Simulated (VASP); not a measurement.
# BaFeO3 (Pm-3m) in VASP: relaxation of cell and atoms with PBEsol+D3(BJ)

Aim: the relaxation of cell and atoms of BaFeO3 with PBEsol+D3(BJ).

Program: VASP 6.6.1. These are calculated values, not measurements. Logs are shortened: lines on timing, memory, paths and dates and some standing lists are left out, and cuts for length are marked.

**1. The cell of the first run**

The structure is cubic, space group Pm-3m (No. 221). Conventional cell: a = 4.020 Å, b = 4.020 Å, c = 4.020 Å, α = 90.00°, β = 90.00°, γ = 90.00°. Within 3.7 Å of Ba (site symmetry m-3m) lie 12 O at 2.84 Å and 8 Fe at 3.48 Å. Within 2.7 Å of Fe (site symmetry m-3m) lie 6 O at 2.01 Å. Within 2.7 Å of O (site symmetry 4/mmm) lie 2 Fe at 2.01 Å.

**2. Relaxation of cell and atoms, PBEsol+D3(BJ), collinear spin, ferromagnetic start**

Contents of INCAR:

```
PREC = Accurate ; ENCUT = 700
EDIFF = 1E-7 ; ISMEAR = -1
SIGMA = 0.1 ; LREAL = F
LASPH = T ; NELM = 200
ALGO = Normal ; ISIF = 3
LWAVE = F ; LCHARG = F
ISPIN = 2 ; MAGMOM = 0 4.5 0 0 0
LORBIT = 11 ; LMAXMIX = 4
GGA = PS ; IVDW = 12
IBRION = 2 ; NSW = 80
EDIFFG = -0.01 ; GGA_COMPAT = F
NELMIN = 4
```

Contents of KPOINTS:

```
Automatic mesh
0
Gamma
  6 6 6
```

Contents of POSCAR:

```
BaFeO3
1.0
    4.0200000000      0.0000000000      0.0000000000
    0.0000000000      4.0200000000      0.0000000000
    0.0000000000      0.0000000000      4.0200000000
Ba Fe O
1 1 3
Direct
    0.0000000000      0.0000000000      0.0000000000
    0.5000000000      0.5000000000      0.5000000000
    0.5000000000      0.5000000000      0.0000000000
    0.0000000000      0.5000000000      0.5000000000
    0.5000000000      0.0000000000      0.5000000000
```

Potentials or basis: VASP PAW PBE potentials, release 64 (Ba_sv, Fe_sv, O).

Command:

```console
$ cat potpaw_PBE.64/Ba_sv/POTCAR potpaw_PBE.64/Fe_sv/POTCAR potpaw_PBE.64/O/POTCAR > POTCAR
$ mpirun -np 1 vasp_std > vasp.out
```

OUTCAR:

```text
PREC = Accurate
   ENCUT = 700
   EDIFF = 1E-7
   ISMEAR = -1
   LREAL = F
   LASPH = T
   NELM = 200
   ISIF = 3
   ISPIN = 2
   LORBIT = 11
   GGA = PS
   IVDW = 12
   IBRION = 2
   NSW = 80
   EDIFFG = -0.01
   NELMIN = 4
 IVDW          = 12

 ion  position               nearest neighbor table
   1  0.000  0.000  0.000-   3 2.84   4 2.84   5 2.84   4 2.84   5 2.84   3 2.84   4 2.84   4 2.84
                             3 2.84   5 2.84   5 2.84   3 2.84   2 3.48   2 3.48   2 3.48   2 3.48
   2  0.500  0.500  0.500-   3 2.01   4 2.01   5 2.01   3 2.01   5 2.01   4 2.01   1 3.48   1 3.48
                             1 3.48   1 3.48   1 3.48   1 3.48   1 3.48   1 3.48
   3  0.500  0.500  0.000-   2 2.01   2 2.01   1 2.84   1 2.84   1 2.84   1 2.84
   4  0.000  0.500  0.500-   2 2.01   2 2.01   1 2.84   1 2.84   1 2.84   1 2.84
   5  0.500  0.000  0.500-   2 2.01   2 2.01   1 2.84   1 2.84   1 2.84   1 2.84

  LATTYP: Found a simple cubic cell.
 ALAT       =     4.0200000000

  Lattice vectors:

 A1 = (   4.0200000000,   0.0000000000,   0.0000000000)
 A2 = (   0.0000000000,   4.0200000000,   0.0000000000)
 A3 = (   0.0000000000,   0.0000000000,   4.0200000000)

Analysis of symmetry for initial positions (statically):
=====================================================================
 Subroutine PRICEL returns:
 Original cell was already a primitive cell.

 Routine SETGRP: Setting up the symmetry group for a
 simple cubic supercell.

 Subroutine GETGRP returns: Found 48 space group operations
 (whereof 48 operations were pure point group operations)
 out of a pool of 48 trial point group operations.

The static configuration has the point symmetry O_h .

Analysis of symmetry for dynamics (positions and initial velocities):
=====================================================================
 Subroutine PRICEL returns:
 Original cell was already a primitive cell.

 Routine SETGRP: Setting up the symmetry group for a
 simple cubic supercell.

 Subroutine GETGRP returns: Found 48 space group operations
 (whereof 48 operations were pure point group operations)
 out of a pool of 48 trial point group operations.

The dynamic configuration has the point symmetry O_h .

Analysis of structural, dynamic, and magnetic symmetry:
=====================================================================
 Subroutine PRICEL returns:
 Original cell was already a primitive cell.

 Routine SETGRP: Setting up the symmetry group for a
 simple cubic supercell.

 Subroutine GETGRP returns: Found 48 space group operations
 (whereof 48 operations were pure point group operations)
 out of a pool of 48 trial point group operations.

The overall configuration has the point symmetry O_h .

 Subroutine INISYM returns: Found 48 space group operations
 (whereof 48 operations are pure point group operations),
 and found     1 'primitive' translations

----------------------------------------------------------------------------------------

                                     Primitive cell

  volume of cell :      64.9648

  direct lattice vectors                    reciprocal lattice vectors
     4.020000000  0.000000000  0.000000000     0.248756219  0.000000000  0.000000000
     0.000000000  4.020000000  0.000000000     0.000000000  0.248756219  0.000000000
     0.000000000  0.000000000  4.020000000     0.000000000  0.000000000  0.248756219

  length of vectors
     4.020000000  4.020000000  4.020000000     0.248756219  0.248756219  0.248756219

  position of ions in fractional coordinates (direct lattice)
     0.000000000  0.000000000  0.000000000
     0.500000000  0.500000000  0.500000000
     0.500000000  0.500000000  0.000000000
     0.000000000  0.500000000  0.500000000
     0.500000000  0.000000000  0.500000000

  ion indices of the primitive-cell ions
   primitive index   ion index
                 1           1
                 2           2
                 3           3
                 4           4
                 5           5

----------------------------------------------------------------------------------------

 KPOINTS: Automatic mesh

Automatic generation of k-mesh.
 Grid dimensions read from file:
 generate k-points for:    6    6    6

 Generating k-lattice:

  Cartesian coordinates                     Fractional coordinates (reciprocal lattice)
     0.041459370  0.000000000  0.000000000     0.166666667  0.000000000  0.000000000
     0.000000000  0.041459370  0.000000000     0.000000000  0.166666667  0.000000000
     0.000000000  0.000000000  0.041459370     0.000000000  0.000000000  0.166666667

  Length of vectors
     0.041459370  0.041459370  0.041459370

  Shift w.r.t. Gamma in fractional coordinates (k-lattice)
     0.000000000  0.000000000  0.000000000

 Subroutine IBZKPT returns following result:
 ===========================================

 Found     20 irreducible k-points:

 Following reciprocal coordinates:
            Coordinates               Weight
  0.000000  0.000000  0.000000      1.000000
  0.166667  0.000000  0.000000      6.000000
  0.333333  0.000000  0.000000      6.000000
  0.500000  0.000000  0.000000      3.000000
  0.166667  0.166667  0.000000     12.000000
  0.333333  0.166667  0.000000     24.000000
[... 12 lines left out ...]
  0.500000  0.500000  0.333333      6.000000
  0.500000  0.500000  0.500000      1.000000
   k-points           NKPTS =     20   k-points in BZ     NKDIM =     20   number of bands    NBANDS=     28
   number of dos      NEDOS =    301   number of ions     NIONS =      5
   total plane-waves  NPLWV =  46656
   dimension x,y,z NGX =    36 NGY =   36 NGZ =   36
   dimension x,y,z NGXF=    72 NGYF=   72 NGZF=   72
   ions per type =               1   1   3
   NGX,Y,Z   is equivalent  to a cutoff of  14.89, 14.89, 14.89 a.u.
   NGXF,Y,Z  is equivalent  to a cutoff of  29.78, 29.78, 29.78 a.u.
 SYSTEM =  unknown system
   PREC   = accura    normal or accurate (medium, high low for compatibility)
   ISTART =      0    job   : 0-new  1-cont  2-samecut
   ICHARG =      2    charge: 1-file 2-atom 10-const
   ISPIN  =      2    spin polarized calculation?
   LNONCOLLINEAR =      F non collinear calculations
   LSORBIT =      F    spin-orbit coupling
   LASPH  =      T    aspherical Exc in radial PAW
   ENCUT  =  700.0 eV  51.45 Ry    7.17 a.u.   8.67  8.67  8.67*2*pi/ulx,y,z
   NELM   =    200;   NELMIN=  4; NELMDL= -5     # of ELM steps
   EDIFF  = 0.1E-06   stopping-criterion for ELM
   LREAL  =      F    real-space projection
   EDIFFG = -.1E-01   stopping-criterion for IOM
   NSW    =     80    number of steps for IOM
   IBRION =      2    ionic relax: 0-MD 1-quasi-New 2-CG
   NFREE  =      1    steps in history (QN), initial steepest desc. (CG)
   ISIF   =      3    stress and relaxation
   ISYM   =      2    0-nonsym 1-usesym 2-fastsym
   POTIM  = 0.5000    time-step for ionic-motion
   TEBEG  =    0.0;   TEEND  =   0.0 temperature during run
   PSTRESS=    0.0 pullay stress
   NELECT =      44.0000    total number of electrons
   NUPDOWN=      -1.0000    fix difference up-down
   EMIN   =  10.00;   EMAX   =-10.00  energy-range for DOS
   EFERMI =   0.00;   METHOD = LEGACY
   ISMEAR =    -1;   SIGMA  =   0.10  broadening in eV -4-tet -1-fermi 0-gaus
   EFERMI_NEDOS =   21; number of points for ismear=-14 and -15
   IALGO  =     38    algorithm
   IMIX   =      4    mixing-type and parameters
     AMIX     =   0.40;   BMIX     =  1.00
     AMIX_MAG =   1.60;   BMIX_MAG =  1.00
  volume/ion in A,a.u.               =      12.99        87.68
  Fermi-wavevector in a.u.,A,eV,Ry     =   1.437694  2.716847 28.122737  2.066963
  Thomas-Fermi vector in A             =   2.556743
   LORBIT       =     11    0 simple, 1 ext, 2 COOP (PROOUT), +10 PAW based schemes
   GGA     = PS    functional components
   LHFCALC =     F    Hartree Fock is set to
   AEXX    =    0.0000 exact exchange contribution
   IVDW    =    12    specifies the selected vdW correction
   LEPSILON=     F    determine dielectric tensor
   LRPA    =     F    only Hartree local field effects (RPA)
 conjugate gradient relaxation of ions
 spin polarized calculation
  energy-cutoff  :      700.00
  volume of cell :       64.96
 maximum number of plane-waves:      2800
 NGX is ok and might be reduce to    36
   NGX = 17   NGY = 17   NGZ = 17

--------------------------------------- Ionic step        1  -------------------------------------------

 number of electron      44.0000012 magnetization       3.8451923

 Free energy of the ion-electron system (eV)
  ---------------------------------------------------
  ext. energy  EPLUGINS =         0.00000000
  ---------------------------------------------------
  free energy    TOTEN  =       -36.52448093 eV

  energy without entropy =      -36.47872582  energy(sigma->0) =      -36.50160338

------------------------ aborting loop because EDIFF is reached ----------------------------------------

 Edisp (eV)   -0.96803

 E8    (eV) :    -0.6604

  FORCE on cell =-STRESS in cart. coord.  units (eV):
  Direction    XX          YY          ZZ          XY          YZ          ZX
  --------------------------------------------------------------------------------------
  -------------------------------------------------------------------------------------
  Total      -5.54437    -5.54437    -5.54437    -0.00000    -0.00000     0.00000
  in kB    -136.73659  -136.73659  -136.73659    -0.00000    -0.00000     0.00000
  external pressure =     -136.74 kB  Pullay stress =        0.00 kB
[... 67 lines left out ...]
  energy  without entropy=      -37.6502297249  energy(sigma->0) =      -37.67929031

--------------------------------------- Ionic step        3  -------------------------------------------

 number of electron      44.0000001 magnetization       3.4635041

 Free energy of the ion-electron system (eV)
  ---------------------------------------------------
  ext. energy  EPLUGINS =         0.00000000
  ---------------------------------------------------
  free energy    TOTEN  =       -36.71973894 eV

  energy without entropy =      -36.65846942  energy(sigma->0) =      -36.68910418

 E-fermi :   4.9652     XC(G=0): -12.0374

 val. band max:        4.9603101299   @ k =   0.3333   0.1667   0.0000
 cond. band min:       4.9877541763   @ k =   0.1667   0.1667   0.0000
 fundamental gap:      0.0274440465
 Fermi energy:         4.9651600807

 spin component 1

 k-point     1 :       0.0000    0.0000    0.0000
  band No.  band energies     occupation
      1     -84.8035      1.00000
      2     -50.9154      1.00000
      3     -50.9154      1.00000
      4     -50.9154      1.00000
      5     -20.1651      1.00000
      6     -13.2922      1.00000
[... 609 lines left out ...]
     27      11.3906      0.00000
     28      11.3906      0.00000
 Fermi energy:         4.9651600807

 spin component 2

 k-point     1 :       0.0000    0.0000    0.0000
  band No.  band energies     occupation
      1     -81.4715      1.00000
      2     -47.6722      1.00000
      3     -47.6722      1.00000
      4     -47.6722      1.00000
      5     -20.1366      1.00000
      6     -13.0056      1.00000
[... 645 lines left out ...]
  FREE ENERGIE OF THE ION-ELECTRON SYSTEM (eV)
  ---------------------------------------------------
  free  energy   TOTEN  =       -37.8026727453 eV

  energy  without entropy=      -37.7414032256  energy(sigma->0) =      -37.77203799

 reached required accuracy - stopping structural energy minimisation

 total charge

# of ion       s       p       d       tot
------------------------------------------
    1        2.009   5.644   0.393   8.046
    2        2.151   6.054   5.300  13.505
    3        1.559   3.410   0.000   4.970
    4        1.559   3.410   0.000   4.970
    5        1.559   3.410   0.000   4.970
--------------------------------------------------
tot          8.837  21.929   5.693  36.459

 magnetization (x)

# of ion       s       p       d       tot
------------------------------------------
    1        0.002   0.014   0.009   0.024
    2        0.011   0.008   2.720   2.739
    3        0.010   0.148   0.000   0.158
    4        0.010   0.148   0.000   0.158
    5        0.010   0.148   0.000   0.158
--------------------------------------------------
tot          0.042   0.466   2.729   3.237
```

Run time: 2.6 min. Hardware: 1 thread of Intel Xeon 6975P-C (Granite Rapids), shared host; peak memory 0.33 GiB.

What came out:

```yaml
Free_energy: -37.8027 eV
Relaxed_volume: 11.66 Å³/atom
Relaxed_cell: a = 3.878 Å, b = 3.878 Å, c = 3.878 Å, α = 90.00°, β = 90.00°, γ = 90.00°
Space_group_after_relaxing_to_0.1_Å: Pm-3m (No. 221)
Energy_gained_by_relaxing: 62.0 meV/atom
Ionic_steps: 3
Pressure_after_relaxing: -0.1 GPa
Net_moment: 3.46 μB per cell
Site_moments: Ba +0.02; Fe +2.74; O +0.16 μB
Valence_electrons_inside_the_program's_atomic_spheres: Ba 8.05; Fe 13.51; O 4.97
Dispersion_energy_per_atom: -0.217 eV
```

The path:
```
step  energy change (eV)  largest force (eV/Å)  pressure (GPa)  volume (Å³)
   1              0.0000                0.0000          -13.67        64.96
   2             -0.2158                0.0000           10.06        55.09
   3             -0.3102                0.0000           -0.13        58.31
```

Final structure:
```cif
data_structure
_symmetry_space_group_name_H-M 'P 1'
_symmetry_Int_Tables_number 1
_cell_length_a 3.8779
_cell_length_b 3.8779
_cell_length_c 3.8779
_cell_angle_alpha 90.000
_cell_angle_beta 90.000
_cell_angle_gamma 90.000
_cell_volume 58.31
loop_
_atom_site_label
_atom_site_type_symbol
_atom_site_fract_x
_atom_site_fract_y
_atom_site_fract_z
_atom_site_occupancy
Ba1 Ba 0.00000 0.00000 0.00000 1
Fe1 Fe 0.50000 0.50000 0.50000 1
O1 O 0.50000 0.50000 0.00000 1
O2 O 0.00000 0.50000 0.50000 1
O3 O 0.50000 0.00000 0.50000 1
```

Caveat: the PAW data sets were made with another functional, which shifts forces and pressure a little; spin-orbit coupling is left out, which moves the levels of the heavy elements; a cell with one magnetic atom can't hold antiferromagnetic order, which such compounds often take; semilocal functionals often make such compounds metallic where correlation or magnetic order opens a gap, which also shifts bond lengths.
